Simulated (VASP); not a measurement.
# Sr2NiWO6: the band gap up a ladder of functionals, part 5 of 6

Wanted: bands and gap of Sr2NiWO6 from one functional after another. The start is a cell from a database of measured crystal structures.

VASP 6.6.1, plane waves and PAW; the level of theory is named at each step.

So far, least gap on mesh and path (eV): step 2 (bands, level LDA, k 4×4×4) 0.355; step 3 (bands, level PBEsol, k 4×4×4) 0.720; step 4 (bands, level r2SCAN, k 4×4×4) 2.12; step 6 (bands, level AM05, k 4×4×4) 0.540; step 7 (bands, level LAK, k 4×4×4) 2.41.

## 8. Starting orbitals for the hybrid

This step: PBEsol, spin-polarised from a ferromagnetic start (one magnetic atom a cell); plane waves and PAW (Sr_sv, Ni, W, O) (VASP 6.6.1).

A hybrid converges badly from random orbitals, so a cheap semilocal run writes a WAVECAR on the same mesh first.

File INCAR:

```
SYSTEM = Sr2NiWO6
PREC = Accurate
ENCUT = 520
EDIFF = 1E-05
NELM = 100
ISMEAR = 0
SIGMA = 0.02
LREAL = .FALSE.
ALGO = Normal
GGA = PS
NBANDS = 52
ISPIN = 2
MAGMOM = 0 0 1 0 0 0 0 0 0 0
LASPH = .TRUE.
LMAXMIX = 4
LORBIT = 11
LWAVE = .TRUE.
LCHARG = .FALSE.
KPAR = 8
```

File POSCAR:

```
Sr2NiWO6
1.0
   -2.7785500000      2.7785500000      3.9565500000
    2.7785500000     -2.7785500000      3.9565500000
    2.7785500000      2.7785500000     -3.9565500000
Sr Ni W O
2 1 1 6
Direct
    0.7500000000      0.2500000000      0.5000000000
    0.2500000000      0.7500000000      0.5000000000
    0.0000000000      0.0000000000      0.0000000000
    0.5000000000      0.5000000000      0.0000000000
    0.2270000000      0.2890000000      0.5160000000
    0.2890000000      0.7730000000      0.0620000000
    0.7730000000      0.7110000000      0.4840000000
    0.7110000000      0.2270000000      0.9380000000
    0.2550000000      0.2550000000      0.0000000000
    0.7450000000      0.7450000000      0.0000000000
```

File KPOINTS:

```
Automatic mesh
0
Gamma
4 4 4
0 0 0
```

The projector-augmented-wave data sets are Sr_sv, Ni, W and O (PBE family, release 64).

Command:

```console
> mpirun -np 8 vasp_std
```

The log of the run:

```text
[... set-up lines as in an earlier step ...]
 entering main loop
       N       E                     dE             d eps       ncg     rms          rms(c)
DAV:   1     0.652104659577E+03    0.65210E+03   -0.34577E+04  2912   0.141E+03
DAV:   2    -0.150477918337E+02   -0.66715E+03   -0.62056E+03  3156   0.390E+02
DAV:   3    -0.886064802331E+02   -0.73559E+02   -0.71434E+02  3552   0.136E+02
DAV:   4    -0.926257048449E+02   -0.40192E+01   -0.39905E+01  4648   0.266E+01
DAV:   5    -0.927674434762E+02   -0.14174E+00   -0.14160E+00  4292   0.422E+00    0.627E+01
DAV:   6    -0.812253936917E+02    0.11542E+02   -0.10011E+02  4076   0.620E+01    0.390E+01
DAV:   7    -0.802228848035E+02    0.10025E+01   -0.28015E+01  3824   0.978E+01    0.321E+01
DAV:   8    -0.798072965562E+02    0.41559E+00   -0.11971E+02  4488   0.409E+01    0.212E+01
DAV:   9    -0.785216641865E+02    0.12856E+01   -0.28152E+00  4220   0.247E+01    0.824E+00
DAV:  10    -0.784434966220E+02    0.78168E-01   -0.45338E-01  4304   0.449E+00    0.423E+00
DAV:  11    -0.784616124315E+02   -0.18116E-01   -0.15683E-01  4444   0.367E+00    0.205E+00
DAV:  12    -0.784480773944E+02    0.13535E-01   -0.54279E-02  4500   0.171E+00    0.105E+00
DAV:  13    -0.784437241305E+02    0.43533E-02   -0.92050E-03  4272   0.100E+00    0.468E-01
DAV:  14    -0.784425877006E+02    0.11364E-02   -0.34005E-03  4436   0.527E-01    0.200E-01
DAV:  15    -0.784423143473E+02    0.27335E-03   -0.11870E-03  4352   0.276E-01    0.880E-02
DAV:  16    -0.784423076362E+02    0.67111E-05   -0.17942E-04  4424   0.109E-01    0.708E-02
DAV:  17    -0.784423144118E+02   -0.67757E-05   -0.34917E-05  2912   0.677E-02
   1 F= -.78442314E+02 E0= -.78442314E+02  d E =-.204254E-12  mag=     1.9995
 writing wavefunctions
```

Wall time 35 s (8 MPI ranks of Intel Xeon 6975P-C (Granite Rapids), shared host); peak memory 3.4 GiB; 3.6 min of CPU time.

From OUTCAR (step 8):

```text
   k-points           NKPTS =     14   k-points in BZ     NKDIM =     14   number of bands    NBANDS=     52

   NELECT =      72.0000    total number of electrons

 E-fermi :   4.4336

 spin component 1
 k-point     1 :       0.0000    0.0000    0.0000
  band No.  band energies     occupation
    ...
     33       2.5058      1.00000
     34       2.8118      1.00000
     35       3.0324      1.00000
     36       3.0324      1.00000
     37       3.1531      1.00000
     38       6.3908      0.00000
     39       6.3908      0.00000
     40       6.5329      0.00000
     41       8.4964      0.00000
     42       8.7162      0.00000
    ...

 k-point     2 :       0.2500    0.0000    0.0000
  band No.  band energies     occupation
    ...
     33       2.7954      1.00000
     34       2.8803      1.00000
     35       2.9008      1.00000
     36       3.7159      1.00000
     37       3.8349      1.00000
     38       6.3857      0.00000
     39       6.4442      0.00000
     40       6.5658      0.00000
     41       9.1924      0.00000
     42       9.5026      0.00000
    ...

  Total       -1.2741156     -1.2741156     -2.0525271     -0.0000010      0.0000000      0.0000000
  in kB      -16.7073022    -16.7073022    -26.9145049     -0.0000135      0.0000000      0.0000000
  external PRESSURE =     -20.1097031 kB  Pullay stress =       0.0000000 kB

 POSITION                                       TOTAL-FORCE (eV/Angst)
 -----------------------------------------------------------------------------------
     -0.00000      2.77855      1.97828        -0.000000      0.000000      0.000000
      2.77855     -0.00000      1.97828        -0.000000      0.000000      0.000000
      0.00000      0.00000      0.00000        -0.000000      0.000000      0.000000
      0.00000      0.00000      3.95655        -0.000000      0.000000     -0.000000
      1.60600      1.26146      0.00000        -0.153143     -0.264051     -0.000000
      1.51709     -1.17255      3.95655         0.264051     -0.153143     -0.000000
      1.17255      1.51709      3.95655         0.153143      0.264051     -0.000000
      1.26146      3.95110     -0.00000        -0.264051      0.153143      0.000000
      0.00000      0.00000      2.01784        -0.000000     -0.000000      0.202036
      0.00000      0.00000      5.89526        -0.000000     -0.000000     -0.202036
 -----------------------------------------------------------------------------------
    total drift:                               -0.000000      0.000000     -0.000000

  FREE ENERGIE OF THE ION-ELECTRON SYSTEM (eV)
  ---------------------------------------------------
  free  energy   TOTEN  =       -78.4423144118 eV

  energy  without entropy=      -78.4423144118  energy(sigma->0) =      -78.44231441

 magnetization (x)
# of ion       s       p       d       tot
------------------------------------------
    1       -0.000  -0.000  -0.002  -0.003
    2       -0.000  -0.000  -0.002  -0.003
    3        0.003   0.002   1.566   1.571
    4        0.015   0.033   0.025   0.073
    5        0.007   0.055   0.000   0.062
    6        0.007   0.055   0.000   0.062
    7        0.007   0.055   0.000   0.062
    8        0.007   0.055   0.000   0.062
    9        0.008   0.051   0.000   0.059
   10        0.008   0.051   0.000   0.059
--------------------------------------------------
tot          0.062   0.356   1.587   2.005

[... 7 parts as in an earlier step ...]

[... 14 further parts left out ...]
```

The gap is read on the k-mesh alone, so it is an upper bound where the band edges lie off the mesh. At this level the cell is under a tension of 2.0 GPa, so at these settings it is away from equilibrium.

Numbers from this step:

```yaml
scf_cycles: 17
bands: 52
free_energy_toten: -78.4423 eV
fermi_energy: 4.434 eV
pressure: -2.011 GPa
conduction_bottom_at_k: 0.5, 0.5, 0.5
least_direct_gap_at_k: 0.5, 0.5, 0.5
gap_on_the_k_mesh: 0.7266 eV
least_direct_gap_on_the_k_mesh: 0.8725 eV
```

Spin moment in the PAW sphere by atom:

```csv
atom,spin moment in the PAW sphere (μB)
Sr1,0.00
Sr2,0.00
Ni3,1.57
W4,0.07
O5,0.06
O6,0.06
O7,0.06
O8,0.06
O9,0.06
O10,0.06
```

Force by atom:

```csv
atom,x (eV/Å),y (eV/Å),z (eV/Å),size
Sr1,0.000,0.000,0.000,0.000
Sr2,0.000,0.000,0.000,0.000
Ni3,0.000,0.000,0.000,0.000
W4,0.000,0.000,0.000,0.000
O5,-0.153,-0.264,0.000,0.305
O6,0.264,-0.153,0.000,0.305
O7,0.153,0.264,0.000,0.305
O8,-0.264,0.153,0.000,0.305
O9,0.000,0.000,0.202,0.202
O10,0.000,0.000,-0.202,0.202
```

## 9. Bands with HSE06, k 4×4×4

This step: HSE06, spin-polarised from a ferromagnetic start (one magnetic atom a cell); plane waves and PAW (Sr_sv, Ni, W, O) (VASP 6.6.1).

HSE06 mixes in a quarter of exact exchange at short range, at far higher cost; in semiconductors this cures much of the gap error, while metals seldom gain.

File INCAR:

```
SYSTEM = Sr2NiWO6
PREC = Accurate
ENCUT = 520
EDIFF = 1E-06
NELM = 100
ISMEAR = 0
SIGMA = 0.02
LREAL = .FALSE.
ALGO = Normal
LHFCALC = .TRUE.
AEXX = 0.25
GGA = PE
HFSCREEN = 0.2
LASPH = .TRUE.
NBANDS = 52
ISPIN = 2
MAGMOM = 0 0 1 0 0 0 0 0 0 0
LMAXMIX = 4
PRECFOCK = Fast
LORBIT = 11
LWAVE = .FALSE.
LCHARG = .FALSE.
KPAR = 8
```

POSCAR is that of step 8.

KPOINTS is that of step 8.

File KPOINTS_OPT:

```
Line mode
6
Line-mode
Reciprocal
  0.00000000   0.00000000   0.00000000 GAMMA
  0.00000000   0.00000000   0.50000000 X

  0.00000000   0.00000000   0.50000000 X
 -0.24658867   0.24658867   0.50000000 Y

 -0.24658867   0.24658867   0.50000000 Y
 -0.37329434   0.37329434   0.37329434 S

 -0.37329434   0.37329434   0.37329434 S
  0.00000000   0.00000000   0.00000000 GAMMA

  0.00000000   0.00000000   0.00000000 GAMMA
  0.50000000   0.50000000  -0.50000000 Z

  0.50000000   0.50000000  -0.50000000 Z
  0.37329434   0.62670566  -0.37329434 S1

  0.37329434   0.62670566  -0.37329434 S1
  0.00000000   0.50000000   0.00000000 N

  0.00000000   0.50000000   0.00000000 N
  0.25000000   0.25000000   0.25000000 P

  0.25000000   0.25000000   0.25000000 P
  0.50000000   0.50000000  -0.24658867 Y1

  0.50000000   0.50000000  -0.24658867 Y1
  0.50000000   0.50000000  -0.50000000 Z

  0.00000000   0.00000000   0.50000000 X
  0.25000000   0.25000000   0.25000000 P
```

The WAVECAR or CHGCAR of an earlier step is read.

Command:

```console
> mpirun -np 8 vasp_std
```

The log of the run:

```text
[banner, memory and clock lines left out]
running    8 mpi-ranks, on    1 nodes
[...]
[... a notice as in an earlier step ...]

 LDA part: xc-table for (Slater+PW92), standard interpolation
 found WAVECAR, reading the header
 POSCAR, INCAR and KPOINTS ok, starting setup
[...]
reading WAVECAR
 the WAVECAR file was read successfully
 initial charge from wavefunction
 entering main loop
       N       E                     dE             d eps       ncg     rms          rms(c)
DAV:   1    -0.920336586394E+02   -0.92034E+02   -0.38896E+00  3792   0.223E+01    0.138E+01
DAV:   2    -0.919090097177E+02    0.12465E+00   -0.86136E-01  3864   0.597E+00    0.578E+00
DAV:   3    -0.919440692568E+02   -0.35060E-01   -0.14137E-01  3872   0.295E+00    0.363E+00
DAV:   4    -0.919341289264E+02    0.99403E-02   -0.19717E-02  4156   0.116E+00    0.291E+00
[...]
DAV:   8    -0.919334961228E+02    0.23769E-04   -0.62671E-05  4132   0.568E-02    0.305E-01
DAV:   9    -0.919334923225E+02    0.38003E-05   -0.21255E-05  4004   0.360E-02    0.183E-01
DAV:  10    -0.919334925191E+02   -0.19655E-06   -0.30126E-06  3204   0.151E-02
   1 F= -.91933493E+02 E0= -.91933493E+02  d E =-.975014E-24  mag=     2.0000
 Start KPOINTS_OPT (optional k-point list driver)
k-point batch [1-14\66]
       N       E                     dE             ncg
DAV:   1     0.396572105503E+04   -0.17670E+05     2912
DAV:   2    -0.556327919109E+04   -0.95290E+04     3116
DAV:   3    -0.684760399819E+04   -0.12843E+04     3756
DAV:   4    -0.691910168424E+04   -0.71498E+02     4020
[...]
DAV:   8    -0.692222704381E+04   -0.15318E-03     4256
DAV:   9    -0.692222705091E+04   -0.70987E-05     3268
DAV:  10    -0.692222705140E+04   -0.49845E-06     2528
[...]
k-point batch [29-42\66]
       N       E                     dE             ncg
DAV:   1     0.399184324355E+04   -0.21373E+05     2912
DAV:   2    -0.559191676311E+04   -0.95838E+04     3056
DAV:   3    -0.686534194322E+04   -0.12734E+04     3796
DAV:   4    -0.693756992602E+04   -0.72228E+02     4160
DAV:   5    -0.694040949312E+04   -0.28396E+01     4448
DAV:   6    -0.694051657827E+04   -0.10709E+00     4504
DAV:   7    -0.694052021158E+04   -0.36333E-02     4552
```

It took 1.5 h on 8 MPI ranks.

The run was cut off at its time limit.

More ranks or a longer limit would be the way on.

## 10. Bands with PBEsol + SOC

This step: PBEsol, spin-orbit coupling, spin-polarised from a ferromagnetic start; plane waves and PAW (Sr_sv, Ni, W, O) (VASP 6.6.1).

Spin-orbit coupling needs spinors and the noncollinear program, where each band holds one electron.

File INCAR:

```
SYSTEM = Sr2NiWO6
PREC = Accurate
ENCUT = 520
EDIFF = 1E-06
NELM = 100
ISMEAR = 0
SIGMA = 0.02
LREAL = .FALSE.
ALGO = Normal
GGA = PS
LNONCOLLINEAR = .TRUE.
MAGMOM = 0 0 0 0 0 0 0.577 0.577 0.577 0 0 0 0 0 0 0 0 0 0 0 0 0 0 0 0 0 0 0 0 0
NBANDS = 92
GGA_COMPAT = .FALSE.
LASPH = .TRUE.
LSORBIT = .TRUE.
LORBMOM = .TRUE.
ISYM = -1
LMAXMIX = 4
LORBIT = 11
LWAVE = .FALSE.
LCHARG = .FALSE.
KPAR = 8
```

POSCAR is that of step 9.

File KPOINTS:

```
Automatic mesh
0
Gamma
5 5 5
0 0 0
```

KPOINTS_OPT, as its differences from that of step 9:

```diff
@@ -1,3 +1,3 @@
 Line mode
-6
+12
 Line-mode
```

Command:

```console
> mpirun -np 8 vasp_ncl
```

The log of the run:

```text
[... set-up lines as in an earlier step ...]
 entering main loop
       N       E                     dE             d eps       ncg     rms          rms(c)
DAV:   1     0.758645885897E+03    0.75865E+03   -0.34201E+04 23000   0.162E+03
DAV:   2     0.205773929376E+02   -0.73807E+03   -0.67855E+03 24532   0.453E+02
DAV:   3    -0.870127930400E+02   -0.10759E+03   -0.10323E+03 27212   0.177E+02
DAV:   4    -0.926089843466E+02   -0.55962E+01   -0.54734E+01 29904   0.410E+01
[...]
DAV:  32    -0.787841178175E+02    0.76931E-06   -0.12282E-05 23996   0.197E-02    0.299E-03
DAV:  33    -0.787841180440E+02   -0.22648E-06   -0.10892E-05 23476   0.193E-02    0.310E-03
DAV:  34    -0.787841179174E+02    0.12665E-06   -0.46795E-06 21804   0.129E-02
   1 F= -.78784118E+02 E0= -.78784118E+02  d E =-.263770E-32  mag=     1.1541     1.1137     1.1847
 Start KPOINTS_OPT (optional k-point list driver)
k-point batch [1-125\132]
       N       E                     dE             ncg
DAV:   1     0.513277116852E+05   -0.13566E+06    23000
DAV:   2    -0.340325175309E+05   -0.85360E+05    24648
DAV:   3    -0.463674154289E+05   -0.12335E+05    27584
DAV:   4    -0.471404131949E+05   -0.77300E+03    29092
[...]
DAV:  10    -0.471974666569E+05   -0.16167E-04    21264
DAV:  11    -0.471974666583E+05   -0.14164E-05    16400
DAV:  12    -0.471974666589E+05   -0.60105E-06    15988
k-point batch [126-132\132]
       N       E                     dE             ncg
DAV:   1     0.188524361632E+06   -0.99583E+04     1288
DAV:   2     0.183728590000E+06   -0.47958E+04     1384
DAV:   3     0.183039563606E+06   -0.68903E+03     1576
DAV:   4     0.182998636749E+06   -0.40927E+02     1632
[...]
DAV:   8     0.182995894743E+06   -0.16449E-03     1920
DAV:   9     0.182995894731E+06   -0.11349E-04     1656
DAV:  10     0.182995894731E+06   -0.77690E-06     1160
```

Elapsed: 16 min, on 8 MPI ranks; peak memory 25 GiB; 2.2 h of CPU time.

Parts of OUTCAR (step 10):

```text
  Total       -1.1421377     -1.1423267     -1.9144402     -0.0007898     -0.0005161     -0.0004641
  in kB      -14.9766949    -14.9791726    -25.1037900     -0.0103569     -0.0067679     -0.0060852
  external PRESSURE =     -18.3532192 kB  Pullay stress =       0.0000000 kB

 POSITION                                       TOTAL-FORCE (eV/Angst)
 -----------------------------------------------------------------------------------
     -0.00000      2.77855      1.97828         0.000048     -0.000029     -0.000005
      2.77855     -0.00000      1.97828        -0.000050      0.000026      0.000006
      0.00000      0.00000      0.00000         0.000001      0.000003     -0.000004
      0.00000      0.00000      3.95655        -0.000001     -0.000001      0.000001
      1.60600      1.26146      0.00000        -0.148490     -0.258035     -0.000055
      1.51709     -1.17255      3.95655         0.258264     -0.148711     -0.000017
      1.17255      1.51709      3.95655         0.148495      0.258041      0.000057
      1.26146      3.95110     -0.00000        -0.258265      0.148709      0.000018
      0.00000      0.00000      2.01784        -0.000016     -0.000039      0.208102
      0.00000      0.00000      5.89526         0.000014      0.000037     -0.208103
 -----------------------------------------------------------------------------------
    total drift:                                0.000010      0.000012     -0.000009

  FREE ENERGIE OF THE ION-ELECTRON SYSTEM (eV)
  ---------------------------------------------------
  free  energy   TOTEN  =       -78.7841179174 eV

  energy  without entropy=      -78.7841179174  energy(sigma->0) =      -78.78411792

 magnetization (x)
# of ion       s       p       d       tot
------------------------------------------
    1       -0.000  -0.000  -0.001  -0.001
    2       -0.000  -0.000  -0.001  -0.001
    3        0.002   0.002   0.904   0.907
    4        0.008   0.019   0.014   0.042
    5        0.004   0.031   0.000   0.036
    6        0.004   0.031   0.000   0.036
    7        0.004   0.031   0.000   0.036
    8        0.004   0.031   0.000   0.036
    9        0.004   0.030   0.000   0.034
   10        0.004   0.030   0.000   0.034
--------------------------------------------------
tot          0.036   0.205   0.916   1.157

 magnetization (y)
# of ion       s       p       d       tot
------------------------------------------
    1       -0.000  -0.000  -0.001  -0.001
    2       -0.000  -0.000  -0.001  -0.001
    3        0.002   0.001   0.871   0.874
    4        0.008   0.019   0.015   0.041
    5        0.004   0.030   0.000   0.035
    6        0.004   0.031   0.000   0.035
    7        0.004   0.030   0.000   0.035
    8        0.004   0.031   0.000   0.035
    9        0.004   0.029   0.000   0.033
   10        0.004   0.029   0.000   0.033
--------------------------------------------------
tot          0.034   0.199   0.883   1.117

 magnetization (z)
# of ion       s       p       d       tot
------------------------------------------
    1       -0.000  -0.000  -0.001  -0.002
    2       -0.000  -0.000  -0.001  -0.002
    3        0.002   0.002   0.927   0.930
    4        0.009   0.020   0.015   0.043
    5        0.004   0.032   0.000   0.037
    6        0.004   0.032   0.000   0.037
    7        0.004   0.032   0.000   0.037
    8        0.004   0.032   0.000   0.037
    9        0.005   0.030   0.000   0.035
   10        0.005   0.030   0.000   0.035
--------------------------------------------------
tot          0.037   0.211   0.940   1.188

[... 1 part as in an earlier step ...]

[... 2 further parts left out ...]
[key lines of the parts left out:]
E-fermi :   4.4361
```

The electronic bands at the labelled points (eV, zero at the valence-band top; v1 is the highest filled band, c1 the lowest empty one):

```csv
point,v4,v3,v2,v1,c1,c2,c3,c4
Γ,-1.22,-1.12,-1.00,-0.97,0.70,0.89,1.92,1.98
0.45 of the way,-1.06,-0.61,-0.48,-0.45,0.83,1.41,1.89,2.00
X,-0.97,-0.77,-0.25,-0.17,0.84,1.16,1.82,1.94
0.45 of the way,-0.86,-0.74,-0.29,-0.17,0.98,1.21,1.86,1.95
Y,-0.61,-0.48,-0.46,-0.18,1.04,1.35,2.07,2.08
0.45 of the way,-0.66,-0.57,-0.36,-0.19,1.09,1.32,2.03,2.11
S,-0.75,-0.64,-0.28,-0.22,1.20,1.22,1.97,2.09
0.45 of the way,-0.61,-0.55,-0.51,-0.19,1.14,1.64,1.98,2.02
Γ,-1.22,-1.12,-1.00,-0.97,0.70,0.89,1.92,1.98
0.45 of the way,-1.09,-0.54,-0.47,-0.36,0.70,1.54,1.98,2.11
Z,-0.98,-0.92,-0.20,-0.16,0.69,1.17,1.91,2.09
0.45 of the way,-0.96,-0.91,-0.22,-0.17,0.82,1.18,1.92,2.09
S1,-0.75,-0.64,-0.28,-0.22,1.20,1.22,1.97,2.09
0.55 of the way,-0.45,-0.37,-0.33,-0.23,1.56,1.60,1.97,2.01
N,-0.47,-0.43,-0.13,0.00,1.74,1.85,1.86,1.87
0.45 of the way,-0.50,-0.44,-0.32,-0.21,1.45,1.62,1.97,1.99
P,-0.62,-0.47,-0.45,-0.24,1.11,1.33,2.04,2.07
0.45 of the way,-0.76,-0.58,-0.28,-0.26,1.18,1.31,1.90,1.96
Y1,-0.64,-0.47,-0.44,-0.19,1.04,1.35,2.05,2.10
0.45 of the way,-0.86,-0.75,-0.27,-0.18,0.93,1.23,1.97,2.11
Z,-0.98,-0.92,-0.20,-0.16,0.69,1.17,1.91,2.09
jump to X,-0.97,-0.77,-0.25,-0.17,0.84,1.16,1.82,1.94
0.45 of the way,-0.85,-0.77,-0.27,-0.21,1.02,1.19,1.87,1.96
P,-0.62,-0.47,-0.45,-0.24,1.11,1.33,2.04,2.07
```

Of the projections kept (Sr, Ni, W, O), the largest for each band there; the rest of the weight can lie on other orbitals:

```csv
point,v4,v3,v2,v1,c1,c2,c3,c4
Γ,Ni 0.47,Ni 0.86,Ni 0.64,Ni 0.67,Ni 0.81,Ni 0.82,W 0.64,W 0.62
X,Ni 0.68,Ni 0.61,Ni 0.79,Ni 0.79,Ni 0.81,Ni 0.81,W 0.73,W 0.68
Y,Ni 0.58,Ni 0.80,Ni 0.79,Ni 0.79,Ni 0.80,Ni 0.74,W 0.69,W 0.69
S,Ni 0.69,Ni 0.70,Ni 0.79,Ni 0.79,Ni 0.73,Ni 0.78,W 0.72,W 0.64
Γ,Ni 0.47,Ni 0.86,Ni 0.64,Ni 0.67,Ni 0.81,Ni 0.82,W 0.64,W 0.62
Z,Ni 0.66,Ni 0.68,Ni 0.78,Ni 0.78,Ni 0.79,Ni 0.82,W 0.72,W 0.63
```

The gap is 0.69 eV, indirect, from N to Z. Against PBEsol that is -0.03 eV, on another mesh; this run took 6.2 times the core time.

(Part 5 of 6 ends here.)

[Lines on the potential files, build, host, timing and source positions are cut from VASP's logs without a mark.]

[Logs are printed without paths, hosts, clocks, repeated set-up lines and the standing remarks that a program may print on its own settings, such as how far it seeks lower states.]

[Hosts, paths, dates, database ids (printed as entryN), source tags and the programs' standing remarks are cut or masked in the printed files.]

[A measured line is paired with the nearest computed mode of its activity, which favours agreement.]

[In band tables of VASP the shares of atoms and orbitals are scaled to a sum of 1 inside the atoms' spheres.]
